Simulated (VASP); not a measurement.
# LuSe (Fm-3m) in VASP: a series of runs

Runs on LuSe. Level: PBEsol. Tasks: single point.

Program: VASP 6.6.1. These are calculated values, not measurements. Logs are shortened: lines on timing, memory, paths and dates and some standing lists are left out, and cuts for length are marked.

## Step 1: The cell of the first run

The structure is cubic, space group Fm-3m (No. 225). Conventional cell: a = 5.552 Å, b = 5.552 Å, c = 5.552 Å, α = 90.00°, β = 90.00°, γ = 90.00°. Within 3.7 Å of Lu (site symmetry m-3m) lie 6 Se at 2.78 Å. Se (site symmetry m-3m) has 6 Lu at 2.78 Å within 3.7 Å.

## Step 2: Single point, PBEsol, non-collinear spin, zero start, spin-orbit coupling

INCAR reads:

```
PREC = Accurate ; ENCUT = 520
EDIFF = 1E-7 ; ISMEAR = -1
SIGMA = 0.08 ; LREAL = F
LASPH = T ; NELM = 150
ALGO = Normal ; ISIF = 2
LWAVE = F ; LCHARG = F
MAGMOM = 0 0 0 0 0 0 ; LORBIT = 11
LSORBIT = T ; GGA_COMPAT = F
LORBMOM = T ; GGA = PS
NBANDS = 43
```

KPOINTS reads:

```
Automatic mesh
0
Gamma
  12 12 12
```

POSCAR reads:

```
LuSe
1.0
    0.0000000000      2.7760669298      2.7760669298
    2.7760669298      0.0000000000      2.7760669298
    2.7760669298      2.7760669298      0.0000000000
Lu Se
1 1
Direct
    0.0000000000      0.0000000000      0.0000000000
    0.5000000000      0.5000000000      0.5000000000
```

Potentials or basis: VASP PAW PBE potentials, release 64 (Lu, Se).

Started as:

```
cat potpaw_PBE.64/Lu/POTCAR potpaw_PBE.64/Se/POTCAR > POTCAR
mpirun -np 1 vasp_ncl > vasp.out
```

OUTCAR:

```text
PREC = Accurate
   ENCUT = 520
   EDIFF = 1E-7
   ISMEAR = -1
   LREAL = F
   LASPH = T
   NELM = 150
   ISIF = 2
   LORBIT = 11
   LSORBIT = T
   GGA = PS

 ion  position               nearest neighbor table
   1  0.000  0.000  0.000-   2 2.78   2 2.78   2 2.78   2 2.78   2 2.78   2 2.78
   2  0.500  0.500  0.500-   1 2.78   1 2.78   1 2.78   1 2.78   1 2.78   1 2.78

  LATTYP: Found a face centered cubic cell.
 ALAT       =     5.5521338596

  Lattice vectors:

 A1 = (   0.0000000000,   2.7760669298,   2.7760669298)
 A2 = (   2.7760669298,   0.0000000000,   2.7760669298)
 A3 = (   2.7760669298,   2.7760669298,   0.0000000000)

Analysis of symmetry for initial positions (statically):
=====================================================================
 Subroutine PRICEL returns:
 Original cell was already a primitive cell.

 Routine SETGRP: Setting up the symmetry group for a
 face centered cubic supercell.

 Subroutine GETGRP returns: Found 48 space group operations
 (whereof 48 operations were pure point group operations)
 out of a pool of 48 trial point group operations.

The static configuration has the point symmetry O_h .

Analysis of symmetry for dynamics (positions and initial velocities):
=====================================================================
 Subroutine PRICEL returns:
 Original cell was already a primitive cell.

 Routine SETGRP: Setting up the symmetry group for a
 face centered cubic supercell.

 Subroutine GETGRP returns: Found 48 space group operations
 (whereof 48 operations were pure point group operations)
 out of a pool of 48 trial point group operations.

The dynamic configuration has the point symmetry O_h .

Analysis of structural, dynamic, and magnetic symmetry:
=====================================================================
 Subroutine PRICEL returns:
 Original cell was already a primitive cell.

 Routine SETGRP: Setting up the symmetry group for a
 face centered cubic supercell.

 Subroutine GETGRP returns: Found 48 space group operations
 (whereof 48 operations were pure point group operations)
 out of a pool of 48 trial point group operations.

The overall configuration has the point symmetry O_h .

 Subroutine INISYM returns: Found 48 space group operations
 (whereof 48 operations are pure point group operations),
 and found     1 'primitive' translations

----------------------------------------------------------------------------------------

                                     Primitive cell

  volume of cell :      42.7878

  direct lattice vectors                    reciprocal lattice vectors
     0.000000000  2.776066930  2.776066930    -0.180110931  0.180110931  0.180110931
     2.776066930  0.000000000  2.776066930     0.180110931 -0.180110931  0.180110931
     2.776066930  2.776066930  0.000000000     0.180110931  0.180110931 -0.180110931

  length of vectors
     3.925951502  3.925951502  3.925951502     0.311961284  0.311961284  0.311961284

  position of ions in fractional coordinates (direct lattice)
     0.000000000  0.000000000  0.000000000
     0.500000000  0.500000000  0.500000000

  ion indices of the primitive-cell ions
   primitive index   ion index
                 1           1
                 2           2

----------------------------------------------------------------------------------------

 KPOINTS: Automatic mesh

Automatic generation of k-mesh.
 Grid dimensions read from file:
 generate k-points for:   12   12   12

 Generating k-lattice:

  Cartesian coordinates                     Fractional coordinates (reciprocal lattice)
    -0.015009244  0.015009244  0.015009244     0.083333333  0.000000000  0.000000000
     0.015009244 -0.015009244  0.015009244     0.000000000  0.083333333  0.000000000
[... 105 lines left out ...]
  free energy    TOTEN  =       -12.78061930 eV

  energy without entropy =      -12.76471025  energy(sigma->0) =      -12.77266478

 E-fermi :   5.8124     XC(G=0): -11.3158

 val. band max:        5.8016510070   @ k =   0.0833   0.0000   0.0000
 cond. band min:       5.8461076618   @ k =  -0.0833   0.0833   0.0000
 fundamental gap:      0.0444566549
 Fermi energy:         5.8123975919

 k-point     1 :       0.0000    0.0000    0.0000
  band No.  band energies     occupation
      1     -51.5009      1.00000
      2     -51.5009      1.00000
      3     -26.4132      1.00000
      4     -26.4132      1.00000
      5     -20.2125      1.00000
      6     -20.2125      1.00000
[... 1093 lines left out ...]
     42      11.3824      0.00000
     43      13.2079      0.00000

 [... further k-points ...]

------------------------ aborting loop because EDIFF is reached ----------------------------------------

  FORCE on cell =-STRESS in cart. coord.  units (eV):
  Direction    XX          YY          ZZ          XY          YZ          ZX
  --------------------------------------------------------------------------------------
  -------------------------------------------------------------------------------------
  Total        0.0984655      0.0984655      0.0984655      0.0000000      0.0000000      0.0000000
  in kB        3.6870141      3.6870141      3.6870141      0.0000000      0.0000000      0.0000000
  external PRESSURE =       3.6870141 kB  Pullay stress =       0.0000000 kB

 VOLUME and BASIS-vectors are now :
 -----------------------------------------------------------------------------
  energy-cutoff  :      520.00
  volume of cell :       42.79
      direct lattice vectors                 reciprocal lattice vectors
     0.000000000  2.776066930  2.776066930    -0.180110931  0.180110931  0.180110931
     2.776066930  0.000000000  2.776066930     0.180110931 -0.180110931  0.180110931
     2.776066930  2.776066930  0.000000000     0.180110931  0.180110931 -0.180110931

 POSITION                                       TOTAL-FORCE (eV/Angst)
 -----------------------------------------------------------------------------------
      0.00000      0.00000      0.00000        -0.000000      0.000000      0.000000
      2.77607      2.77607      2.77607         0.000000     -0.000000     -0.000000
 -----------------------------------------------------------------------------------
    total drift:                               -0.000000      0.000000      0.000000

  FREE ENERGIE OF THE ION-ELECTRON SYSTEM (eV)
  ---------------------------------------------------
  free  energy   TOTEN  =       -12.7806193014 eV

  energy  without entropy=      -12.7647102508  energy(sigma->0) =      -12.77266478

 orbital moment (x)

 # of ion     p       d       f       tot
 ------------------------------------------------
  1         0.000  -0.000   0.000   0.000
  2         0.000  -0.000   0.000  -0.000
 ------------------------------------------------
            0.000  -0.000   0.000   0.000

 orbital moment (y)

 # of ion     p       d       f       tot
 ------------------------------------------------
  1         0.000   0.000   0.000   0.000
  2         0.000  -0.000   0.000  -0.000
 ------------------------------------------------
            0.000   0.000   0.000   0.000

 orbital moment (z)

 # of ion     p       d       f       tot
 ------------------------------------------------
  1         0.000   0.000   0.000   0.000
  2         0.000   0.000   0.000   0.000
 ------------------------------------------------
            0.000   0.000   0.000   0.000

 Spin-Orbit-Coupling matrix elements

 Ion:    1  E_soc:     -1.4233697
 l=   1
     0.0000000    -0.2268569    -0.2268569
    -0.2268569     0.0000000    -0.2268569
    -0.2268569    -0.2268569     0.0000000
 l=   2
     0.0000000    -0.0011029     0.0000000    -0.0011029    -0.0034288
    -0.0011029     0.0000000    -0.0025716    -0.0011029    -0.0008572
     0.0000000    -0.0025716     0.0000000    -0.0025716     0.0000000
    -0.0011029    -0.0011029    -0.0025716     0.0000000    -0.0008572
    -0.0034288    -0.0008572     0.0000000    -0.0008572     0.0000000
 l=   3
     0.0000000    -0.0005995     0.0000000     0.0000000     0.0000000    -0.0006358    -0.0038245
    -0.0005995     0.0000000    -0.0009991     0.0000000    -0.0009991    -0.0015986    -0.0005995
     0.0000000    -0.0009991     0.0000000    -0.0025590    -0.0004166    -0.0010463     0.0000000
     0.0000000     0.0000000    -0.0025590     0.0000000    -0.0025590     0.0000000     0.0000000
     0.0000000    -0.0009991    -0.0004166    -0.0025590     0.0000000    -0.0010463     0.0000000
    -0.0006358    -0.0015986    -0.0010463     0.0000000    -0.0010463     0.0000000    -0.0006358
    -0.0038245    -0.0005995     0.0000000     0.0000000     0.0000000    -0.0006358     0.0000000

 Ion:    2  E_soc:     -0.0391044
 l=   1
     0.0000000    -0.0065397    -0.0065397
    -0.0065397     0.0000000    -0.0065397
    -0.0065397    -0.0065397     0.0000000
 l=   2
     0.0000000    -0.0000114     0.0000000    -0.0000114     0.0000337
    -0.0000114     0.0000000     0.0000253    -0.0000114     0.0000084
     0.0000000     0.0000253     0.0000000     0.0000253     0.0000000
    -0.0000114    -0.0000114     0.0000253     0.0000000     0.0000084
     0.0000337     0.0000084     0.0000000     0.0000084     0.0000000
 l=   3
     0.0000000     0.0000000     0.0000000     0.0000000     0.0000000     0.0000000     0.0000000
     0.0000000     0.0000000     0.0000000     0.0000000     0.0000000     0.0000000     0.0000000
     0.0000000     0.0000000     0.0000000     0.0000000     0.0000000     0.0000000     0.0000000
     0.0000000     0.0000000     0.0000000     0.0000000     0.0000000     0.0000000     0.0000000
     0.0000000     0.0000000     0.0000000     0.0000000     0.0000000     0.0000000     0.0000000
     0.0000000     0.0000000     0.0000000     0.0000000     0.0000000     0.0000000     0.0000000
     0.0000000     0.0000000     0.0000000     0.0000000     0.0000000     0.0000000     0.0000000

 total charge

# of ion       s       p       d       f       tot
--------------------------------------------------
    1        2.200   6.073   1.019  14.014  23.305
    2        1.428   2.490   0.059   0.000   3.976
--------------------------------------------------
tot          3.628   8.562   1.078  14.014  27.281

 magnetization (x)

# of ion       s       p       d       f       tot
--------------------------------------------------
    1        0.000   0.000  -0.000  -0.000  -0.000
    2        0.000   0.000  -0.000   0.000  -0.000
--------------------------------------------------
tot          0.000   0.000  -0.000  -0.000  -0.000

 magnetization (y)

# of ion       s       p       d       f       tot
--------------------------------------------------
    1        0.000   0.000   0.000   0.000   0.000
    2       -0.000  -0.000   0.000   0.000  -0.000
--------------------------------------------------
tot         -0.000  -0.000   0.000   0.000   0.000

 magnetization (z)

# of ion       s       p       d       f       tot
--------------------------------------------------
    1       -0.000  -0.000   0.000   0.000   0.000
    2        0.000   0.000  -0.000   0.000   0.000
--------------------------------------------------
tot         -0.000  -0.000   0.000   0.000   0.000
```

It took 3.8 min on 1 thread of AMD EPYC 9R45 (Zen 5), shared host; peak memory 0.39 GiB.

What came out:

| Quantity | Value |
| --- | --- |
| Free energy | -12.7806 eV |
| Pressure | 0.4 GPa |
| Net moment | 0.00 μB per cell |
| Valence electrons inside the program's atomic spheres | Lu 23.30; Se 3.98 |

Moments on the atoms (μB; x, y, z):
```
Lu  0.00 0.00 0.00
Se  0.00 0.00 0.00
```

Caveat: the PAW data sets were made with another functional, which shifts forces and pressure a little.

## Step 3: Single point, PBEsol

INCAR reads:

```
PREC = Accurate ; ENCUT = 520
EDIFF = 1E-7 ; ISMEAR = -1
SIGMA = 0.08 ; LREAL = F
LASPH = T ; NELM = 80
ALGO = Normal ; ISIF = 2
LWAVE = F ; LCHARG = F
GGA = PS ; NBANDS = 22
```

KPOINTS reads:

```
regular mesh
0
Gamma
  12 12 12
```

POSCAR is that of step 2.

Potentials or basis: VASP PAW PBE potentials, release 64 (Lu, Se).

Started as:

```
cat potpaw_PBE.64/Lu/POTCAR potpaw_PBE.64/Se/POTCAR > POTCAR
mpirun -np 1 vasp_std > vasp.out
```

Run time: 85 s. Hardware: 1 thread of Intel Xeon Platinum 8259CL at 2.50GHz (Skylake/Cascade Lake), shared host; peak memory 0.23 GiB.

It converged, with:

```yaml
Free_energy: -12.0441 eV
Pressure: 0.4 GPa
Band_gap_on_the_k_mesh: zero (an odd number of electrons rules out a gap without spin polarisation)
```

Levels at points of the mesh, in eV from the Fermi level:
```
           k point  band 12  band 13  band 14  band 15  band 16  band 17  band 18  band 19  band 20  band 21
(0.00, 0.00, 0.00)    -6.01    -2.91    -2.91    -2.91    -0.26    -0.26    -0.26     0.35     0.68     0.68
(0.50, 0.00, 0.00)    -6.01    -6.01    -5.21    -5.21     1.61     2.63     2.74     2.74     5.59     5.59
(0.50, 0.50, 0.00)    -6.04    -6.01    -4.04    -4.04    -2.46     1.17     1.98     3.82     3.82     4.27
```

Caveat: the PAW data sets were made with another functional, which shifts forces and pressure a little; spin-orbit coupling is left out, which moves the levels of the heavy elements; an odd number of electrons without spin polarisation forces a metal; a magnetic or distorted state may lie lower.

The gap in the log of VASP goes by the Fermi energy; the results here count the filled bands.